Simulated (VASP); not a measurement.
# SrCd (Pm-3m) in VASP: further runs

Runs on SrCd. Level: PBEsol. Tasks: single point.

Everything below comes from runs of VASP 6.6.1. Logs are shortened: lines on timing, memory, paths and dates and some standing lists are left out, and cuts for length are marked.

## Step 1: The cell of the first run

The structure is cubic, space group Pm-3m (No. 221). The conventional cell has a = 3.616 Å, b = 3.616 Å, c = 3.616 Å, α = 90.00°, β = 90.00°, γ = 90.00°. Sr (site symmetry m-3m) has 8 Cd at 3.13 Å and 6 Sr at 3.62 Å within 4.1 Å. Cd (site symmetry m-3m) has 8 Sr at 3.13 Å and 6 Cd at 3.62 Å within 4.1 Å.

## Step 2: Single point, PBEsol

File INCAR:

```
PREC = Accurate ; ENCUT = 520
EDIFF = 1E-6 ; ISMEAR = -1
SIGMA = 0.1 ; LREAL = False
LASPH = True ; NELM = 60
ALGO = Normal ; ISIF = 2
LWAVE = False ; LCHARG = False
GGA = PS ; NBANDS = 18
```

File KPOINTS:

```
regular mesh
0
Gamma
  12 12 12
```

File POSCAR:

```
SrCd
1.0
    3.6162782288      0.0000000000      0.0000000000
    0.0000000000      3.6162782288      0.0000000000
    0.0000000000      0.0000000000      3.6162782288
Sr Cd
1 1
Direct
    0.5000000000      0.5000000000      0.5000000000
    0.0000000000      0.0000000000      0.0000000000
```

Potentials or basis: VASP PAW PBE potentials, release 64 (Sr_sv, Cd).

Command:

```bash
$ cat potpaw_PBE.64/Sr_sv/POTCAR potpaw_PBE.64/Cd/POTCAR > POTCAR
$ mpirun -np 1 vasp_std > vasp.out
```

OUTCAR:

```text
PREC = Accurate
   ENCUT = 520
   EDIFF = 1E-6
   ISMEAR = -1
   LREAL = False
   LASPH = True
   NELM = 60
   ISIF = 2
   GGA = PS

 ion  position               nearest neighbor table
   1  0.500  0.500  0.500-   2 3.13   2 3.13   2 3.13   2 3.13   2 3.13   2 3.13   2 3.13   2 3.13

   2  0.000  0.000  0.000-   1 3.13   1 3.13   1 3.13   1 3.13   1 3.13   1 3.13   1 3.13   1 3.13

  LATTYP: Found a simple cubic cell.
 ALAT       =     3.6162782288

  Lattice vectors:

 A1 = (   3.6162782288,   0.0000000000,   0.0000000000)
 A2 = (   0.0000000000,   3.6162782288,   0.0000000000)
 A3 = (   0.0000000000,   0.0000000000,   3.6162782288)

Analysis of symmetry for initial positions (statically):
=====================================================================
 Subroutine PRICEL returns:
 Original cell was already a primitive cell.

 Routine SETGRP: Setting up the symmetry group for a
 simple cubic supercell.

 Subroutine GETGRP returns: Found 48 space group operations
 (whereof 48 operations were pure point group operations)
 out of a pool of 48 trial point group operations.

The static configuration has the point symmetry O_h .

Analysis of symmetry for dynamics (positions and initial velocities):
=====================================================================
 Subroutine PRICEL returns:
 Original cell was already a primitive cell.

 Routine SETGRP: Setting up the symmetry group for a
 simple cubic supercell.

 Subroutine GETGRP returns: Found 48 space group operations
 (whereof 48 operations were pure point group operations)
 out of a pool of 48 trial point group operations.

The dynamic configuration has the point symmetry O_h .

 Subroutine INISYM returns: Found 48 space group operations
 (whereof 48 operations are pure point group operations),
 and found     1 'primitive' translations

----------------------------------------------------------------------------------------

                                     Primitive cell

  volume of cell :      47.2918

  direct lattice vectors                    reciprocal lattice vectors
     3.616278229  0.000000000  0.000000000     0.276527395  0.000000000  0.000000000
     0.000000000  3.616278229  0.000000000     0.000000000  0.276527395  0.000000000
     0.000000000  0.000000000  3.616278229     0.000000000  0.000000000  0.276527395

  length of vectors
     3.616278229  3.616278229  3.616278229     0.276527395  0.276527395  0.276527395

  position of ions in fractional coordinates (direct lattice)
     0.500000000  0.500000000  0.500000000
     0.000000000  0.000000000  0.000000000

  ion indices of the primitive-cell ions
   primitive index   ion index
                 1           1
                 2           2

----------------------------------------------------------------------------------------

 KPOINTS: regular mesh

Automatic generation of k-mesh.
 Grid dimensions read from file:
 generate k-points for:   12   12   12

 Generating k-lattice:

  Cartesian coordinates                     Fractional coordinates (reciprocal lattice)
     0.023043950  0.000000000  0.000000000     0.083333333  0.000000000  0.000000000
     0.000000000  0.023043950  0.000000000     0.000000000  0.083333333  0.000000000
     0.000000000  0.000000000  0.023043950     0.000000000  0.000000000  0.083333333

  Length of vectors
     0.023043950  0.023043950  0.023043950

  Shift w.r.t. Gamma in fractional coordinates (k-lattice)
     0.000000000  0.000000000  0.000000000

 Subroutine IBZKPT returns following result:
 ===========================================

 Found     84 irreducible k-points:

 Following reciprocal coordinates:
            Coordinates               Weight
  0.000000  0.000000  0.000000      1.000000
  0.083333  0.000000  0.000000      6.000000
  0.166667  0.000000  0.000000      6.000000
  0.250000  0.000000  0.000000      6.000000
  0.333333  0.000000  0.000000      6.000000
  0.416667  0.000000  0.000000      6.000000
[... 16 lines left out ...]
  0.333333  0.333333  0.000000     12.000000
  0.416667  0.333333  0.000000     24.000000
 [... further k-points ...]
   k-points           NKPTS =     84   k-points in BZ     NKDIM =     84   number of bands    NBANDS=     18
   number of dos      NEDOS =    301   number of ions     NIONS =      2
   total plane-waves  NPLWV =  21952
   dimension x,y,z NGX =    28 NGY =   28 NGZ =   28
   dimension x,y,z NGXF=    56 NGYF=   56 NGZF=   56
   ions per type =               1   1
   NGX,Y,Z   is equivalent  to a cutoff of  12.87, 12.87, 12.87 a.u.
   NGXF,Y,Z  is equivalent  to a cutoff of  25.74, 25.74, 25.74 a.u.
 SYSTEM =  unknown system
   PREC   = accura    normal or accurate (medium, high low for compatibility)
   ISTART =      0    job   : 0-new  1-cont  2-samecut
   ICHARG =      2    charge: 1-file 2-atom 10-const
   ISPIN  =      1    spin polarized calculation?
   LNONCOLLINEAR =      F non collinear calculations
[... 47 lines left out ...]
  ---------------------------------------------------
  free energy    TOTEN  =        -3.11707619 eV

  energy without entropy =       -3.08506800  energy(sigma->0) =       -3.10107209

 E-fermi :   3.8048     XC(G=0): -10.6625

 val. band max:        3.6756777568   @ k =   0.4167   0.4167   0.1667
 cond. band min:       3.8117186603   @ k =   0.5000   0.5000   0.5000
 fundamental gap:      0.1360409035
 Fermi energy:         3.8048306864

 k-point     1 :       0.0000    0.0000    0.0000
  band No.  band energies     occupation
      1     -31.3495      2.00000
      2     -13.2706      2.00000
      3     -13.2706      2.00000
      4     -13.2706      2.00000
      5      -5.4397      2.00000
      6      -5.4397      2.00000
[... 10 lines left out ...]
     17      10.2177      0.00000
     18      10.2177      0.00000

 k-point     2 :       0.0833    0.0000    0.0000
  band No.  band energies     occupation
      1     -31.3463      2.00000
      2     -13.3194      2.00000
      3     -13.2680      2.00000
      4     -13.2680      2.00000
      5      -5.4344      2.00000
      6      -5.4125      2.00000
[... 10 lines left out ...]
     17      10.7753      0.00000
     18      10.7753      0.00000

 k-point     3 :       0.1667    0.0000    0.0000
  band No.  band energies     occupation
      1     -31.3376      2.00000
      2     -13.4494      2.00000
      3     -13.2611      2.00000
      4     -13.2611      2.00000
      5      -5.4200      2.00000
      6      -5.3381      2.00000
[... 10 lines left out ...]
     17      11.6850      0.00000
     18      11.6850      0.00000

 k-point     4 :       0.2500    0.0000    0.0000
  band No.  band energies     occupation
      1     -31.3256      2.00000
      2     -13.6199      2.00000
      3     -13.2515      2.00000
      4     -13.2515      2.00000
      5      -5.4002      2.00000
      6      -5.2364      2.00000
[... 10 lines left out ...]
     17      12.6554      0.00000
     18      12.6554      0.00000

 k-point     5 :       0.3333    0.0000    0.0000
  band No.  band energies     occupation
      1     -31.3136      2.00000
      2     -13.7829      2.00000
      3     -13.2420      2.00000
      4     -13.2420      2.00000
      5      -5.3804      2.00000
      6      -5.1348      2.00000
[... 10 lines left out ...]
     17      12.7726      0.00000
     18      13.6710      0.00000

 k-point     6 :       0.4167    0.0000    0.0000
  band No.  band energies     occupation
      1     -31.3047      2.00000
      2     -13.8981      2.00000
      3     -13.2350      2.00000
      4     -13.2350      2.00000
      5      -5.3657      2.00000
      6      -5.0854      2.00000
[... 307 lines left out ...]
 k-point    21 :       0.4167    0.2500    0.0000
  band No.  band energies     occupation
      1     -31.2830      2.00000
      2     -13.8275      2.00000
      3     -13.5256      2.00000
      4     -13.1958      2.00000
      5      -5.2899      2.00000
      6      -5.2373      2.00000
[... 10 lines left out ...]
     17      12.0548      0.00000
     18      13.4260      0.00000

 k-point    22 :       0.5000    0.2500    0.0000
  band No.  band energies     occupation
      1     -31.2799      2.00000
      2     -13.8652      2.00000
      3     -13.5195      2.00000
      4     -13.1918      2.00000
      5      -5.2869      2.00000
      6      -5.2467      2.00000
[... 10 lines left out ...]
     17      12.7466      0.00000
     18      13.1792      0.00000

 k-point    23 :       0.3333    0.3333    0.0000
  band No.  band energies     occupation
      1     -31.2803      2.00000
      2     -13.7097      2.00000
      3     -13.6669      2.00000
      4     -13.1891      2.00000
      5      -5.2858      2.00000
      6      -5.2630      2.00000
[... 10 lines left out ...]
     17      11.5420      0.00000
     18      13.5593      0.00000

 k-point    24 :       0.4167    0.3333    0.0000
  band No.  band energies     occupation
      1     -31.2721      2.00000
      2     -13.7917      2.00000
      3     -13.6637      2.00000
      4     -13.1760      2.00000
      5      -5.3057      2.00000
      6      -5.2751      2.00000
[... 10 lines left out ...]
     17      11.9855      0.00000
     18      13.1629      0.00000

 [... further k-points ...]
[... 5 lines left out ...]
  --------------------------------------------------------------------------------------
  -------------------------------------------------------------------------------------
  Total        4.5080531      4.5080531      4.5080531     -0.0000000     -0.0000000      0.0000000
  in kB      152.7263923    152.7263923    152.7263923     -0.0000000     -0.0000000      0.0000000
  external PRESSURE =     152.7263923 kB  Pullay stress =       0.0000000 kB

 VOLUME and BASIS-vectors are now :
 -----------------------------------------------------------------------------
  energy-cutoff  :      520.00
  volume of cell :       47.29
      direct lattice vectors                 reciprocal lattice vectors
     3.616278229  0.000000000  0.000000000     0.276527395  0.000000000  0.000000000
     0.000000000  3.616278229  0.000000000     0.000000000  0.276527395  0.000000000
     0.000000000  0.000000000  3.616278229     0.000000000  0.000000000  0.276527395

 POSITION                                       TOTAL-FORCE (eV/Angst)
 -----------------------------------------------------------------------------------
      1.80814      1.80814      1.80814         0.000000      0.000000      0.000000
      0.00000      0.00000      0.00000         0.000000      0.000000      0.000000
 -----------------------------------------------------------------------------------
    total drift:                                0.000000      0.000000      0.000000

  FREE ENERGIE OF THE ION-ELECTRON SYSTEM (eV)
  ---------------------------------------------------
  free  energy   TOTEN  =        -3.1170761870 eV

  energy  without entropy=       -3.0850680027  energy(sigma->0) =       -3.10107209
```

Wall time 28 s (1 thread of AMD EPYC 9R45 (Zen 5), shared host); peak memory 0.18 GiB.

Results:

```
Free energy            : -3.1171 eV
Pressure               : 15.3 GPa
Band gap on the k mesh : zero (bands 11 and 12 overlap by 2.76 eV)
```

Levels at points of the mesh, in eV from the Fermi level:
| k point | band 7 | band 8 | band 9 | band 10 | band 11 | band 12 | band 13 | band 14 | band 15 | band 16 |
| --- | --- | --- | --- | --- | --- | --- | --- | --- | --- | --- |
| (0.00, 0.00, 0.00) | -8.87 | -8.87 | -8.87 | -6.84 | 1.21 | 1.21 | 5.28 | 5.28 | 5.28 | 6.41 |
| (0.50, 0.00, 0.00) | -8.89 | -8.84 | -8.84 | -3.54 | -2.94 | 1.48 | 2.38 | 2.38 | 6.36 | 7.82 |
| (0.50, 0.50, 0.00) | -9.02 | -9.02 | -8.62 | -3.66 | 0.34 | 0.34 | 1.49 | 4.58 | 4.58 | 7.89 |
| (0.50, 0.50, 0.50) | -8.94 | -8.61 | -8.61 | -1.55 | -1.55 | -1.55 | 0.01 | 6.60 | 6.60 | 6.60 |

Caveat: the PAW data sets were made with another functional, which shifts forces and pressure a little.

## Step 3: Single point, PBEsol

This run uses another cell than the first one, of 25.25 Å³/atom.

File INCAR:

```
PREC = Accurate
ENCUT = 520
EDIFF = 1E-6
ISMEAR = -1
SIGMA = 0.1
LREAL = False
LASPH = True
NELM = 80
ALGO = Normal
ISIF = 2
LWAVE = False
LCHARG = False
GGA = PS
NBANDS = 18
```

File KPOINTS:

```
Automatic mesh
0
Gamma
  12 12 12
```

File POSCAR:

```
SrCd
1.0
    3.6963148947      0.0000000000      0.0000000000
    0.0000000000      3.6963148947      0.0000000000
    0.0000000000      0.0000000000      3.6963148947
Sr Cd
1 1
Direct
    0.5000000000      0.5000000000      0.5000000000
    0.0000000000      0.0000000000      0.0000000000
```

Potentials or basis: VASP PAW PBE potentials, release 64 (Sr_sv, Cd).

Command:

```bash
$ cat potpaw_PBE.64/Sr_sv/POTCAR potpaw_PBE.64/Cd/POTCAR > POTCAR
$ mpirun -np 1 vasp_std > vasp.out
```

Run time: 27 s. Hardware: 1 thread of AMD EPYC 9R45 (Zen 5), shared host; peak memory 0.19 GiB.

The run converged. Its results:

- Free energy: -3.3698 eV
- Pressure: 10.2 GPa
- Band gap on the k mesh: zero (bands 11 and 12 overlap by 2.61 eV)

Levels at points of the mesh, in eV from the Fermi level:
| k point | band 7 | band 8 | band 9 | band 10 | band 11 | band 12 | band 13 | band 14 | band 15 | band 16 |
| --- | --- | --- | --- | --- | --- | --- | --- | --- | --- | --- |
| (0.00, 0.00, 0.00) | -8.75 | -8.75 | -8.75 | -6.62 | 1.25 | 1.25 | 4.97 | 4.97 | 4.97 | 6.15 |
| (0.50, 0.00, 0.00) | -8.78 | -8.73 | -8.73 | -3.59 | -2.82 | 1.57 | 2.37 | 2.37 | 6.14 | 7.45 |
| (0.50, 0.50, 0.00) | -8.88 | -8.88 | -8.54 | -3.53 | 0.23 | 0.23 | 1.42 | 4.42 | 4.42 | 7.51 |
| (0.50, 0.50, 0.50) | -8.84 | -8.53 | -8.53 | -1.36 | -1.36 | -1.36 | -0.18 | 6.11 | 6.11 | 6.11 |

Caveat: the PAW data sets were made with another functional, which shifts forces and pressure a little.

## Step 4: Single point, PBEsol

This run uses another cell than the first one, of 26.51 Å³/atom.

File INCAR:

```
SYSTEM = SrCd
PREC = Accurate
ENCUT = 520
EDIFF = 1E-7
ISMEAR = -1
SIGMA = 0.1
LREAL = .False.
LASPH = .True.
NELM = 100
ALGO = Normal
ISIF = 2
LWAVE = .False.
LCHARG = .False.
GGA = PS
NBANDS = 18
```

File KPOINTS:

```
regular mesh
0
Gamma
  12 12 12
  0 0 0
```

File POSCAR:

```
SrCd
1.0
    3.7569893386      0.0000000000      0.0000000000
    0.0000000000      3.7569893386      0.0000000000
    0.0000000000      0.0000000000      3.7569893386
Sr Cd
1 1
Direct
    0.5000000000      0.5000000000      0.5000000000
    0.0000000000      0.0000000000      0.0000000000
```

Command:

```bash
$ cat potpaw_PBE.64/Sr_sv/POTCAR potpaw_PBE.64/Cd/POTCAR > POTCAR
$ mpirun -np 1 vasp_std > vasp.out
```

It took 30 s on 1 thread of AMD EPYC 9R45 (Zen 5), shared host; peak memory 0.19 GiB.

Results (log left out):

```yaml
Free_energy: -3.5059 eV
Pressure: 7.2 GPa
Band_gap_on_the_k_mesh: zero (bands 11 and 12 overlap by 2.50 eV)
```

Levels at points of the mesh, in eV from the Fermi level:
| k point | band 8 | band 9 | band 10 | band 11 | band 12 | band 13 | band 14 | band 15 |
| --- | --- | --- | --- | --- | --- | --- | --- | --- |
| (0.00, 0.00, 0.00) | -8.68 | -8.68 | -6.45 | 1.28 | 1.28 | 4.76 | 4.76 | 4.76 |
| (0.50, 0.00, 0.00) | -8.66 | -8.65 | -3.61 | -2.74 | 1.62 | 2.35 | 2.35 | 5.97 |
| (0.50, 0.50, 0.00) | -8.79 | -8.48 | -3.44 | 0.17 | 0.17 | 1.36 | 4.31 | 4.31 |
| (0.50, 0.50, 0.50) | -8.48 | -8.48 | -1.22 | -1.22 | -1.22 | -0.31 | 5.77 | 5.77 |

Caveat: the PAW data sets were made with another functional, which shifts forces and pressure a little.

## Step 5: Single point, PBEsol

This run uses another cell than the first one, of 28.15 Å³/atom.

File INCAR:

```
SYSTEM = SrCd
PREC = Accurate
ENCUT = 520
EDIFF = 1E-6
ISMEAR = -1
SIGMA = 0.1
LREAL = .FALSE.
LASPH = .TRUE.
NELM = 60
ALGO = Normal
ISIF = 2
LWAVE = .FALSE.
LCHARG = .FALSE.
GGA = PS
NBANDS = 18
```

File KPOINTS:

```
regular mesh
0
G
  12 12 12
  0 0 0
```

File POSCAR:

```
SrCd
1.0
    3.8327006409      0.0000000000      0.0000000000
    0.0000000000      3.8327006409      0.0000000000
    0.0000000000      0.0000000000      3.8327006409
Sr Cd
1 1
Direct
    0.5000000000      0.5000000000      0.5000000000
    0.0000000000      0.0000000000      0.0000000000
```

Command:

```bash
$ cat potpaw_PBE.64/Sr_sv/POTCAR potpaw_PBE.64/Cd/POTCAR > POTCAR
$ mpirun -np 1 vasp_std > vasp.out
```

Wall time 32 s (1 thread of AMD EPYC 9R45 (Zen 5), shared host); peak memory 0.2 GiB.

It converged, with:

```
Free energy            : -3.6196 eV
Pressure               : 4.1 GPa
Band gap on the k mesh : zero (bands 11 and 12 overlap by 2.38 eV)
```

Levels at points of the mesh, in eV from the Fermi level:
```tsv
k point	band 8	band 9	band 10	band 11	band 12	band 13	band 14	band 15
(0.00, 0.00, 0.00)	-8.60	-8.60	-6.25	1.30	1.30	4.51	4.51	4.51
(0.50, 0.00, 0.00)	-8.58	-8.57	-3.62	-2.64	1.67	2.33	2.33	5.75
(0.50, 0.50, 0.00)	-8.69	-8.43	-3.34	0.10	0.10	1.28	4.17	4.17
(0.50, 0.50, 0.50)	-8.42	-8.42	-1.07	-1.07	-1.07	-0.46	5.38	5.38
```

Caveat: the PAW data sets were made with another functional, which shifts forces and pressure a little.

## Step 6: Single point, PBEsol

This run uses another cell than the first one, of 29.55 Å³/atom.

File INCAR:

```
SYSTEM = SrCd
ALGO = Normal ; EDIFF = 1E-7
ENCUT = 520 ; GGA = PS
ISIF = 2 ; ISMEAR = -1
LASPH = .TRUE. ; LCHARG = .FALSE.
LREAL = .FALSE. ; LWAVE = .FALSE.
NBANDS = 18 ; NELM = 80
PREC = Accurate ; SIGMA = 0.1
```

File KPOINTS:

```
k-points
0
G
  12 12 12
  0 0 0
```

File POSCAR:

```
SrCd
1.0
    3.8949983466      0.0000000000      0.0000000000
    0.0000000000      3.8949983466      0.0000000000
    0.0000000000      0.0000000000      3.8949983466
Sr Cd
1 1
Direct
    0.5000000000      0.5000000000      0.5000000000
    0.0000000000      0.0000000000      0.0000000000
```

Potentials or basis: VASP PAW PBE potentials, release 64 (Sr_sv, Cd).

Command:

```bash
$ cat potpaw_PBE.64/Sr_sv/POTCAR potpaw_PBE.64/Cd/POTCAR > POTCAR
$ mpirun -np 1 vasp_std > vasp.out
```

Wall time 36 s (1 thread of AMD EPYC 9R45 (Zen 5), shared host); peak memory 0.21 GiB.

Results (log left out):

```
Free energy            : -3.6738 eV
Pressure               : 2.2 GPa
Band gap on the k mesh : zero (bands 11 and 12 overlap by 2.28 eV)
```

Levels at points of the mesh, in eV from the Fermi level:
```tsv
k point	band 7	band 8	band 9	band 10	band 11	band 12	band 13	band 14	band 15	band 16
(0.00, 0.00, 0.00)	-8.54	-8.54	-8.54	-6.09	1.32	1.32	4.31	4.31	4.31	5.55
(0.50, 0.00, 0.00)	-8.57	-8.53	-8.52	-3.62	-2.56	1.70	2.30	2.30	5.58	6.61
(0.50, 0.50, 0.00)	-8.62	-8.62	-8.39	-3.26	0.05	0.05	1.21	4.06	4.06	6.66
(0.50, 0.50, 0.50)	-8.63	-8.38	-8.38	-0.96	-0.96	-0.96	-0.58	5.08	5.08	5.08
```

Caveat: the PAW data sets were made with another functional, which shifts forces and pressure a little.

## Step 7: The runs side by side

```csv
cell,gap on the mesh (eV),pressure (GPa)
"a = 3.616 Å, 2 atoms",none,15.3
"a = 3.696 Å, 2 atoms",none,10.2
"a = 3.757 Å, 2 atoms",none,7.2
"a = 3.833 Å, 2 atoms",none,4.1
"a = 3.895 Å, 2 atoms",none,2.2
```

Alike in all rows: task single point; level PBEsol; potentials or basis VASP PAW PBE potentials, release 64 (Sr_sv, Cd); no spin polarisation; k mesh 12 × 12 × 12; cutoff (eV) 520; smearing fermi-dirac 0.1 eV.

Caveats: the PAW data sets were made with another functional, which shifts forces and pressure a little.

Absolute energies hang on the potentials; compare differences alone.
